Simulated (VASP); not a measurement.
# Ti4NO8 in VASP: further runs, part 2 of 2

VASP 6.6.1. The steps go on from the part before.

## (4) Single point, PBE

File INCAR:

```
PREC     = Accurate       # precision mode
ENCUT    = 520            # plane-wave cutoff, eV
EDIFF    = 1E-6           # SCF threshold, eV
ISMEAR   = -1             # smearing method
SIGMA    = 0.05           # smearing width, eV
LREAL    = Auto         
LASPH    = True           # aspherical terms in the spheres
NELM     = 80             # most SCF steps
ALGO     = Normal         # electronic algorithm
ISIF     = 2              # what is computed and relaxed
LWAVE    = False          # write WAVECAR
LCHARG   = False          # write CHGCAR
GGA      = PE             # functional
NBANDS   = 120            # bands
```

File KPOINTS:

```
Automatic mesh
0
Gamma
  2 1 1
```

File POSCAR:

```
Ti4NO8
1.0
    5.3527980000      0.0000000000      0.0000000000
   -2.6763990000      9.8886750000      0.0000000000
    0.0000000000      0.0000000000     18.0503930000
Ti O N
8 16 2
Direct
    0.0000000000      0.0000000000      0.0554004558
    0.6485580845      0.8114636187      0.1537362649
    0.2683119832      0.5366239663      0.1267728631
    0.3841586131      0.2683170394      0.0910838894
    0.5723648976      0.0691801480      0.2442107493
    0.1504457869      0.8329123973      0.2826198853
    0.7339627154      0.5314058759      0.2761435721
    1.0881031101      0.3653775658      0.2638889912
    0.9026122658      0.8052241579      0.0853998027
    0.5680924538      0.6021838113      0.1917298975
    0.7498547251      0.9997092634      0.1324569498
    0.3657011683      0.7314023365      0.0967679762
    0.1595380615      0.3305093958      0.1519246700
    0.2867694280      0.0735386692      0.1210832362
    0.4815427419      0.4630852971      0.0610845426
    0.6164926997      0.2882084809      0.1552930177
    0.4999411796      0.8871562671      0.2408701018
   -0.0974652260      0.6804248294      0.3158324586
    0.3160802823      0.0272432859      0.3109793787
    1.0345139010      0.8886731539      0.2099067871
    0.8967718995      0.4173663307      0.3274887145
    0.8554624851      0.1639956819      0.2830907892
   -0.0154541597      0.4917342313      0.2023446249
    0.4024274773      0.4505355874      0.3105306350
    0.4292460164      0.2484559357      0.4648430646
    0.5831894106      0.2001178115      0.4568820191
```

Potentials or basis: VASP PAW PBE potentials, release 64 (Ti_sv, O, N).

Launch:

```console
> cat potpaw_PBE.64/Ti_sv/POTCAR potpaw_PBE.64/O/POTCAR potpaw_PBE.64/N/POTCAR > POTCAR
> mpirun -np 1 vasp_std > vasp.out
```

OUTCAR:

```text
PREC = Accurate
   ENCUT = 520
   EDIFF = 1E-6
   ISMEAR = -1
   LREAL = Auto
   LASPH = True
   NELM = 80
   ISIF = 2
   GGA = PE

 ion  position               nearest neighbor table
   1  0.000  0.000  0.055-  14 1.93  11 1.93   9 2.00   2 2.92
   2  0.649  0.811  0.154-  12 1.84   9 1.85  11 1.90  17 2.01  10 2.18  20 2.25   1 2.92
   3  0.268  0.537  0.127-  15 1.93  10 1.96  12 2.00  23 2.00  13 2.09
   4  0.384  0.268  0.091-  16 1.67  13 1.86  15 2.00  14 2.00
[... 501 lines left out ...]
  Total        6.8293809     -5.6225064     -4.1026045    -12.0456454      4.1836791     -0.3673819
  in kB       11.4521307     -9.4283331     -6.8796226    -20.1992404      7.0155759     -0.6160597
  external PRESSURE =      -1.6186083 kB  Pullay stress =       0.0000000 kB

 VOLUME and BASIS-vectors are now :
 -----------------------------------------------------------------------------
  energy-cutoff  :      520.00
  volume of cell :      955.44
      direct lattice vectors                 reciprocal lattice vectors
     5.352798000  0.000000000  0.000000000     0.186818184  0.050562891  0.000000000
    -2.676399000  9.888675000  0.000000000     0.000000000  0.101125783  0.000000000
     0.000000000  0.000000000 18.050393000     0.000000000  0.000000000  0.055400456

 POSITION                                       TOTAL-FORCE (eV/Angst)
 -----------------------------------------------------------------------------------
      0.00000      0.00000      1.00000        -0.148119     -3.867783      7.469841
      1.29980      8.02430      2.77500        -0.683444     -2.364153      0.401180
      0.00000      5.30650      2.28830         3.340538      0.459001      0.215302
      1.33820      2.65330      1.64410         0.397162      3.464255      3.099300
      2.87860      0.68410      4.40810        -1.213376      1.932423     -0.594721
     -1.42390      8.23640      5.10140         1.852522      2.477242      1.567366
[... 18 lines left out ...]
      1.63270      2.45690      8.39060        -5.715807      2.877466      0.882464
      2.58610      1.97890      8.24690         5.716848     -2.881183     -0.817031
 -----------------------------------------------------------------------------------
    total drift:                                0.004378      0.010590      0.020944

  FREE ENERGIE OF THE ION-ELECTRON SYSTEM (eV)
  ---------------------------------------------------
  free  energy   TOTEN  =      -216.0641184988 eV

  energy  without entropy=     -216.0524983654  energy(sigma->0) =     -216.05830843
```

OSZICAR:

```text
N       E                     dE             d eps       ncg     rms          rms(c)
DAV:   1     0.265034309984E+04    0.26503E+04   -0.98281E+04   552   0.154E+03
DAV:   2     0.176042108494E+03   -0.24743E+04   -0.24261E+04   632   0.452E+02
DAV:   3    -0.251179277960E+03   -0.42722E+03   -0.42511E+03   576   0.195E+02
[... 26 lines left out ...]
DAV:  30    -0.216064093751E+03   -0.14074E-04   -0.60975E-07   360   0.226E-03    0.942E-04
DAV:  31    -0.216064109972E+03   -0.16221E-04   -0.17072E-06   424   0.223E-03    0.902E-04
DAV:  32    -0.216064115229E+03   -0.52562E-05   -0.46344E-07   352   0.179E-03    0.686E-04
DAV:  33    -0.216064117540E+03   -0.23116E-05   -0.22291E-07   352   0.134E-03    0.348E-04
DAV:  34    -0.216064118499E+03   -0.95847E-06   -0.10931E-07   360   0.926E-04
   1 F= -.21606412E+03 E0= -.21605831E+03  d E =-.116201E-01
```

stdout:

```text
POSCAR found type information on POSCAR TiO N
 POSCAR found :  3 types and      26 ions
 scaLAPACK will be used
 LDA part: xc-table for (Slater+PW92), standard interpolation
 -----------------------------------------------------------------------------
|                                                                             |
|           W    W    AA    RRRRR   N    N  II  N    N   GGGG   !!!           |
|           W    W   A  A   R    R  NN   N  II  NN   N  G    G  !!!           |
|           W    W  A    A  R    R  N N  N  II  N N  N  G       !!!           |
|           W WW W  AAAAAA  RRRRR   N  N N  II  N  N N  G  GGG   !            |
|           WW  WW  A    A  R   R   N   NN  II  N   NN  G    G                |
|           W    W  A    A  R    R  N    N  II  N    N   GGGG   !!!           |
|                                                                             |
|     Your reciprocal lattice and k-lattice belong to different lattice       |
|     classes:                                                                |
|                                                                             |
|        The reciprocal lattice is base centered orthorhombic,                |
|        whereas your k-lattice is simple monoclinic.                         |
|                                                                             |
|     Results are often still useful ...                                      |
|                                                                             |
 -----------------------------------------------------------------------------

 POSCAR, INCAR and KPOINTS ok, starting setup
 FFT: planning ... GRIDC
 FFT: planning ... GRID_SOFT
 FFT: planning ... GRID
 WAVECAR not read
 entering main loop
```

It took 22 min on 1 thread of Intel Xeon 8259CL, shared host; peak memory 0.92 GiB.

Results:

| Property | Result |
| --- | --- |
| Free energy | -216.0641 eV |
| Largest force | 8.413 eV/Å |
| Band gap on the k mesh | 0.39 eV |

Forces in eV/Å, atoms in the order of the input:
```
Ti  -0.148 -3.868  7.470
Ti  -0.683 -2.364  0.401
Ti   3.341  0.459  0.215
Ti   0.397  3.464  3.099
Ti  -1.213  1.932 -0.595
Ti   1.853  2.477  1.567
Ti  -0.849 -2.156 -0.943
Ti   1.145 -1.581  0.645
O    0.780  3.323 -3.161
O   -1.345  0.923 -1.020
O    1.036  1.967 -3.335
O    0.141 -0.880  0.732
O    0.379 -0.623 -0.663
O   -2.453 -1.306 -4.062
O   -1.741 -0.721 -0.333
O    0.541 -0.915  0.159
O    1.745 -3.614 -0.494
O    0.433  2.251  1.397
O   -0.427 -0.046  0.681
O   -2.341 -0.810 -1.264
O   -1.229 -0.041  1.366
O    0.884  0.840 -0.311
O    0.191  2.043 -0.769
O   -0.438 -0.752 -0.848
N   -5.716  2.877  0.882
N    5.717 -2.881 -0.817
```

Levels at points of the mesh, in eV from the valence-band top:
| k point | band 97 | band 98 | band 99 | band 100 | band 101 | band 102 | band 103 | band 104 | band 105 | band 106 |
| --- | --- | --- | --- | --- | --- | --- | --- | --- | --- | --- |
| (0.00, 0.00, 0.00) | -0.53 | -0.42 | -0.30 | -0.16 | 0.00 | 0.39 | 1.09 | 1.20 | 1.35 | 2.01 |
| (0.50, 0.00, 0.00) | -0.65 | -0.53 | -0.47 | -0.23 | -0.07 | 0.60 | 1.04 | 1.24 | 1.40 | 2.02 |

Caveat: the k points lie up to 0.64 Å⁻¹ apart; the standard files for N, O and F lose accuracy on very short bonds; there is no dipole correction, which matters where the two faces differ; semilocal functionals underestimate gaps, and a narrow one can read as zero.

## (5) Overview

| cell | gap on the mesh (eV) | largest force (eV/Å) |
| --- | --- | --- |
| as given, atomic positions A | 0.82 | 9.23 |
| as given, atomic positions B | 0.17 | 10.92 |
| as given, atomic positions C | 0.39 | 8.41 |

Alike in all rows: task single point; level PBE; potentials or basis VASP PAW PBE potentials, release 64 (Ti_sv, O, N); no spin polarisation; k mesh 2 × 1 × 1; cutoff (eV) 520; smearing fermi-dirac 0.05 eV.

Caveats: all runs use coarse meshes; the standard files for N, O and F lose accuracy on very short bonds; there is no dipole correction, which matters where the two faces differ; semilocal functionals underestimate gaps, and a narrow one can read as zero (at least some runs).

Absolute energies hang on the potentials; compare differences alone.
